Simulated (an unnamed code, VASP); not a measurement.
# B6P: VASP beside the unnamed code, part 2 of 2

One calculation is typed for both programs; each brings its own data sets. How far apart do they land? The cell is taken from a series of runs on this material, whose earlier steps may have relaxed, scaled, displaced or heated it; both programs get it as it stands.

VASP 6.6.1 and the unnamed code.

So far: The structure; VASP: relaxation of cell and atoms, r2SCAN with rVV10.

## 3. The unnamed code: relaxation of cell and atoms, r2SCAN with rVV10

Level of this step: the unnamed code beside VASP: Kohn-Sham DFT, plane waves, r2SCAN with rVV10 (unnamed code).

The unnamed code runs on its default PAW (the set named soft_2) files.

The same cell, functional, mesh and smearing now go to the unnamed code, which takes its cutoff from its data sets.

Input file input.yaml:

```yaml
crystal:
  lattice:
    - [2.9896833342, 1.7260944778, 3.9425515572]
    - [-2.9896833342, 1.7260944778, 3.9425515572]
    - [0.0, -3.4521889556, 3.9425515572]
  atoms:
    - { symbol: B, position: [0.1840465, 0.7173267, 0.1840465] }
    - { symbol: B, position: [0.1840465, 0.1840465, 0.7173267] }
    - { symbol: B, position: [0.7173267, 0.1840465, 0.1840465] }
    - { symbol: B, position: [0.2826733, 0.8159535, 0.8159535] }
    - { symbol: B, position: [0.8159535, 0.2826733, 0.8159535] }
    - { symbol: B, position: [0.8159535, 0.8159535, 0.2826733] }
    - { symbol: B, position: [0.01281765, 0.32655965, 0.01281765] }
    - { symbol: B, position: [0.01281765, 0.01281765, 0.32655965] }
    - { symbol: B, position: [0.32655965, 0.01281765, 0.01281765] }
    - { symbol: B, position: [0.67344035, 0.98718235, 0.98718235] }
    - { symbol: B, position: [0.98718235, 0.67344035, 0.98718235] }
    - { symbol: B, position: [0.98718235, 0.98718235, 0.67344035] }
    - { symbol: P, position: [0.40525432, 0.40525432, 0.40525432] }
    - { symbol: P, position: [0.59474568, 0.59474568, 0.59474568] }
kpoints:
  mp_grid: { grid: [6, 6, 6] }
hamiltonian:
  xc: r2scan
  dispersion: rvv10
scf:
  occupations: { method: gaussian, width: 0.02 }
output:
  forces: true
  stress: true
  eigenvalues: true
relax:
  adjacent_minimum: "off"
  f_tol: 0.005
  max_steps: 60
  cell: { stress_tol: 0.03 }
```

Launch:

```bash
dft run input.yaml --threads 8 --pin off --max-ram 16384MiB --backend cpu --events-out ev --progress --plain --runs-dir out
```

Numbers of over 12 decimals in the logs are rounded to 6 here.

What it wrote:

```text
Engine: dft, aarch64-unknown-linux-gnu
Pseudopotentials: kind: paw
Pseudopotential: B, paw, valence charge 3, recommended cutoff 500 eV (meta_gga), B.paw
Pseudopotential: P, paw, valence charge 5, recommended cutoff 500 eV (meta_gga), P.paw
Functional definition: r2SCAN+rVV10
  parameter k0 = 0.174
  parameter k1 = 0.065
  parameter a1 = 4.9479
  exchange = r2scan_x(k0 = k0, k1 = k1, a1 = a1)
  correlation = r2scan_c + rvv10(11.95, 0.0093)
Crystal: 14 atoms, lattice volume = 122.073 Å³
Basis set: ecut = 500 eV, 3093 PW (Γ), exchange–correlation on 180×180×180 points (64 copies of the dense FFT grid, shifted against one another)
Bands: 37, of which v1, the nominal top of the filled ones, is band 23 counted from 1 (22 counted from 0)
Symmetry: 12 space group operations
Space group: R-3m (ITA 166), of the structure as read, at distance tolerance 5.0e-5 Å
k-points: 32 of 216
Non-local potential: B, projectors of the file, l = 0: 2, l = 1: 2, l = 2: 1
Non-local potential: P, projectors of the file, l = 0: 2, l = 1: 2, l = 2: 2
PAW form: soft (Blöchl's): semilocal exchange-correlation on the pseudo side does not see the compensation charge
rVV10 density: all electrons in the spheres
PAW frozen core: B, regenerated for the run's functional (the file was generated under x = pbe(κ = 0.804, μ = 0.219515), c = pbe(β = 0.066725))
PAW frozen core: P, regenerated for the run's functional (the file was generated under x = pbe(κ = 0.804, μ = 0.219515), c = pbe(β = 0.066725))
PAW one-centre angular grid: B, 302 points (default); XC on 160 Gauss nodes
PAW one-centre angular grid: P, 302 points (default); XC on 160 Gauss nodes
Initial density: superposition of atomic densities (neutral atoms: chi_scale 0, normalization atom), corrected by the library's trained network
Initial wavefunctions: pseudopotential atomic-orbital guess
Functional: x = r2scan, c = r2scan + rvv10(b = 11.95, C = 0.0093); τ floored in thin density (d = 2e-4 eV/Å³)
SCF iter   1: F=—  HF=-3398.917838 eV  |F-HF|=—  |Δ(HF+E_count)|=         —  Δρ=7.08e-3  dr2=1.11e-1  dr2_τ=1.73e0  ethr=1.77e-3  ⟨swp⟩=6.4  Hψ=6146  notcnv=0  defer=53
preconditioner: auto → Resta (q_TF=auto, 2.319 Å⁻¹)  ε∞=4.2  [insulator: Δε(μ)=2.774 eV  Ē_g=12.705 eV  σ=0.020 eV  W_gap=1.00  n_scr=20 (ndim 8)  ℏωp=22.8 eV  f_vac=0.000  D(μ)=0.00/eV (n_scr^D=0)  ε∞_Penn≈4.2]
SCF iter   2: F=—  HF=-3399.216150 eV  |F-HF|=—  |Δ(HF+E_count)|=   2.98e-1  Δρ=4.61e-3  dr2=2.79e-2  dr2_τ=3.85e-4  ethr=2.41e-4  ⟨swp⟩=2.9  Hψ=2516  notcnv=0  defer=218
SCF iter   3: F=—  HF=-3399.211540 eV  |F-HF|=—  |Δ(HF+E_count)|=   4.61e-3  Δρ=5.62e-4  dr2=2.82e-4  dr2_τ=9.81e-5  ethr=6.07e-5  ⟨swp⟩=3.1  Hψ=1877  notcnv=0  defer=218
SCF iter   4: F=—  HF=-3399.211667 eV  |F-HF|=—  |Δ(HF+E_count)|=   1.28e-4  Δρ=1.86e-4  dr2=2.89e-5  dr2_τ=8.21e-7  ethr=6.14e-7  ⟨swp⟩=2.1  Hψ=1642  notcnv=0  defer=218
SCF iter   5: F=—  HF=-3399.211724 eV  |F-HF|=—  |Δ(HF+E_count)|=   5.67e-5  Δρ=2.40e-5  dr2=5.43e-7  dr2_τ=2.84e-8  ethr=6.28e-8  ⟨swp⟩=2.8  Hψ=1800  notcnv=0  defer=218
SCF iter   6: F=-3399.211725 eV  HF=-3399.211725 eV  |F-HF|=9.73e-9  |Δ(HF+E_count)|=   6.53e-7  Δρ=3.49e-6  dr2=9.73e-9  dr2_τ=1.54e-9  ethr=2.17e-10  ⟨swp⟩=11.7  Hψ=6796  notcnv=0
SCF 1 converged in 6 iterations: F = -3399.211725 eV  dr2 = 9.73e-9
  greatest PAW one-centre occupation: 0.776 electrons in one spin orbital (limit 2), on the P atom at site 13 (counted from 0), in its partial waves of l = 0
relax step   1: F+E_penalty+E_count = -3399.21172466 eV  Δ(F+E_penalty+E_count) = +0.000e0 eV  max|allowed force component| = 3.133e-2 eV/Å  Δτ_max = 0.0000 Å  P = -0.492 GPa  Ω = 122.073 Å³  (6 SCF iters, dr2 threshold 1.00e-7 eV, accepted)
[...]
relax step   3: F+E_penalty+E_count = -3399.21234005 eV  Δ(F+E_penalty+E_count) = -1.058e-4 eV  max|allowed force component| = 3.331e-3 eV/Å  Δτ_max = 0.0004 Å  P = +0.005 GPa  Ω = 121.779 Å³  energy of the carried Pulay correction = +3.336e-5 eV  (4 SCF iters, dr2 threshold 1.50e-7 eV, accepted)
[...]
relax step   4: F+E_penalty+E_count = -3399.21234377 eV  Δ(F+E_penalty+E_count) = -3.721e-6 eV  max|allowed force component| = 8.022e-4 eV/Å  Δτ_max = 0.0001 Å  P = +0.002 GPa  Ω = 121.779 Å³  energy of the carried Pulay correction = +3.329e-5 eV  (3 SCF iters, dr2 threshold 4.56e-9 eV, accepted)
[...]
relax step   5: F+E_penalty+E_count = -3399.21232030 eV  Δ(F+E_penalty+E_count) = +2.347e-5 eV  max|allowed force component| = 8.044e-4 eV/Å  Δτ_max = 0.0000 Å  P = +0.001 GPa  Ω = 121.779 Å³  stress off target by 1.23e-3 GPa  SCF on the basis re-selected at this cell (its energy is not comparable with the rows above)  (4 SCF iters)
basis re-selected at this cell: Δ(F+E_penalty+E_count) = +2.347e-5 eV, ΔP = -0.000 GPa vs the last step (what re-selecting the basis moved, of the pressure what is left beyond the Pulay correction that the steps carried, after the strain that the cell walked since its last selection, with what the two solves' SCF thresholds leave and, on support functions, any second-order correction that the steps lacked; it is no m [...]
SCF converged after 4 iterations
Free energy (F): -3399.212320 eV
Harris-Foulkes:  -3399.212320 eV  (|F-HF|=4.09e-12)
Internal energy: -3399.212320 eV  (E = F + TS)
E sigma→0 (E₀):  -3399.212320 eV
Fermi energy:    9.000621 eV
--- Per-component energies (eV) ---
  E_band       = 83.965725
  E_kinetic    = 741.931450
  E_local      = -531.171034  (includes V_loc(G=0)·N_el)
  E_nonlocal   = 199.520358
  E_hartree    = 163.252803
  E_xc         = -496.976654
  E_vxc        = -632.961645  (∫ρ·V_xc dr)
  E_paw        = -2112.511105  (= ΣΔE_a)
  E_vpaw       = -49.426161  (= ΣTr[D̂ρ^β])
  E_aug_tail   = -0.000014  (compensation charges beyond the density's cutoff)
  E_vtau       = 29.567167  (kinetic-family band-sum trace: ∫τ·v_τ [+ j·A + Jᵃ·Aᵃ] dr)
  E_ewald      = -1362.855134
  E_core_change = -0.402989  (= ΣΔE_core)
  E_smearing   = -0.000000  (= −TS)
  E_closure    = -0.000000  (closes the sum)
  Σ components = -3399.212320   (vs F -3399.212320, Δ=0.00e0)
--- Forces (eV/Å), atoms counted from 1 ---
  atom   1  B     -0.00013481     0.00007783    -0.00080436
  atom   2  B      0.00000000    -0.00015567    -0.00080436
  atom   3  B      0.00013481     0.00007783    -0.00080436
  atom   4  B     -0.00013481    -0.00007783     0.00080436
  atom   5  B      0.00013481    -0.00007783     0.00080436
  atom   6  B      0.00000000     0.00015567     0.00080436
  atom   7  B     -0.00003037     0.00001754    -0.00056321
  atom   8  B     -0.00000000    -0.00003507    -0.00056321
  atom   9  B      0.00003037     0.00001754    -0.00056321
  atom  10  B     -0.00003037    -0.00001754     0.00056321
  atom  11  B      0.00003037    -0.00001754     0.00056321
  atom  12  B      0.00000000     0.00003507     0.00056321
  atom  13  P      0.00000000     0.00000000     0.00073204
  atom  14  P     -0.00000000    -0.00000000    -0.00073204
  max |Σ_I F_I| component: 5.96e-18 eV/Å
--- Stress (GPa, compression-positive) ---
        0.001234       0.000000       0.000000
        0.000000       0.001234      -0.000000
        0.000000       0.000000       0.001026
  P = ⅓ Tr σ = 0.0012 GPa (0.012 kbar)
--- Band table (eV; the first three rows and the last of 32) ---
  k-point 0: bands = [... 19 lower, 7.2156, 7.2156, 7.6141, 7.6141, 12.3433, 12.4033, 12.4033, 12.6118, ... 10 higher]
  k-point 1: bands = [... 19 lower, 6.7713, 7.0302, 7.2003, 7.6366, 11.8706, 12.3754, 12.8451, 12.9316, ... 10 higher]
  k-point 2: bands = [... 19 lower, 5.8101, 6.4614, 6.7741, 7.6359, 10.9656, 12.2705, 12.3932, 12.9451, ... 10 higher]
  k-point 31: bands = [... 19 lower, 6.4766, 6.8471, 6.8471, 7.6762, 10.9221, 11.6659, 11.7506, 12.5390, ... 10 higher]
--- Relaxed structure (4 steps of the walk, 4 accepted, 1 SCFs on fresh bases) ---
  F+E_penalty+E_count = -3399.21232030 eV   max|allowed force component| = 8.044e-4 eV/Å   (the final SCF, on the basis selected at the relaxed cell)
  cell:  # Å, volume = 121.7795 Å³
    - [2.987807, 1.725011, 3.938024]
    - [-2.987807, 1.725011, 3.938024]
    - [0, -3.450022, 3.938024]
  atoms:
    - { symbol: B, position: [0.183966, 0.717377, 0.183966] }
    - { symbol: B, position: [0.183966, 0.183966, 0.717377] }
    - { symbol: B, position: [0.717377, 0.183966, 0.183966] }
    - { symbol: B, position: [0.282623, 0.816034, 0.816034] }
    - { symbol: B, position: [0.816034, 0.282623, 0.816034] }
    - { symbol: B, position: [0.816034, 0.816034, 0.282623] }
    - { symbol: B, position: [0.012921, 0.326637, 0.012921] }
    - { symbol: B, position: [0.012921, 0.012921, 0.326637] }
    - { symbol: B, position: [0.326637, 0.012921, 0.012921] }
    - { symbol: B, position: [0.673363, 0.987079, 0.987079] }
    - { symbol: B, position: [0.987079, 0.673363, 0.987079] }
    - { symbol: B, position: [0.987079, 0.987079, 0.673363] }
    - { symbol: P, position: [0.405113, 0.405113, 0.405113] }
    - { symbol: P, position: [0.594887, 0.594887, 0.594887] }
```

Run time: 17 s. Hardware: 8 threads of Arm Neoverse V1, shared host; peak memory 1.1 GiB.

## 4. Side by side

Known differences besides the potentials themselves: VASP keeps PBE cores, the unnamed code makes them for the functional; the cutoff is 500 eV in the unnamed code and 550 eV in VASP; the unnamed code adds a Pulay correction to the stress that steers its cell, VASP none. Total energies have different zeros and are not compared.

Both answers:

```
                                         quantity  unnamed   VASP  difference
                                      volume (Å³)  121.78  121.71     +0.06 %
edge a after relaxation, in the typed setting (Å)   5.236   5.235     +0.01 %
```

## 5. Summary of results

| Property | Result |
| --- | --- |
| difference in volume (relaxation of cell and atoms, r2SCAN with rVV10) | 0.057 % |

**Reading.** The difference in volume is 0.057 % (relaxation of cell and atoms, r2SCAN with rVV10), within the 1.2 % picked in this series as the mark of a large difference, as far as the stopping tolerances let one tell. Such differences can come from data sets, numerical settings and the points named under the comparisons, not from the functional's error against experiment.

[Lines on the potential files, build, host, timing and source positions are cut from VASP's logs without a mark.]

[Logs are printed without paths, hosts, clocks, repeated set-up lines and the standing remarks that a program may print on its own settings, such as how far it seeks lower states.]

[Hosts, paths, dates, database ids (printed as entryN), source tags and the programs' standing remarks are cut or masked in the printed files.]

[VASP runs that did not converge can be left out without a line of their own.]
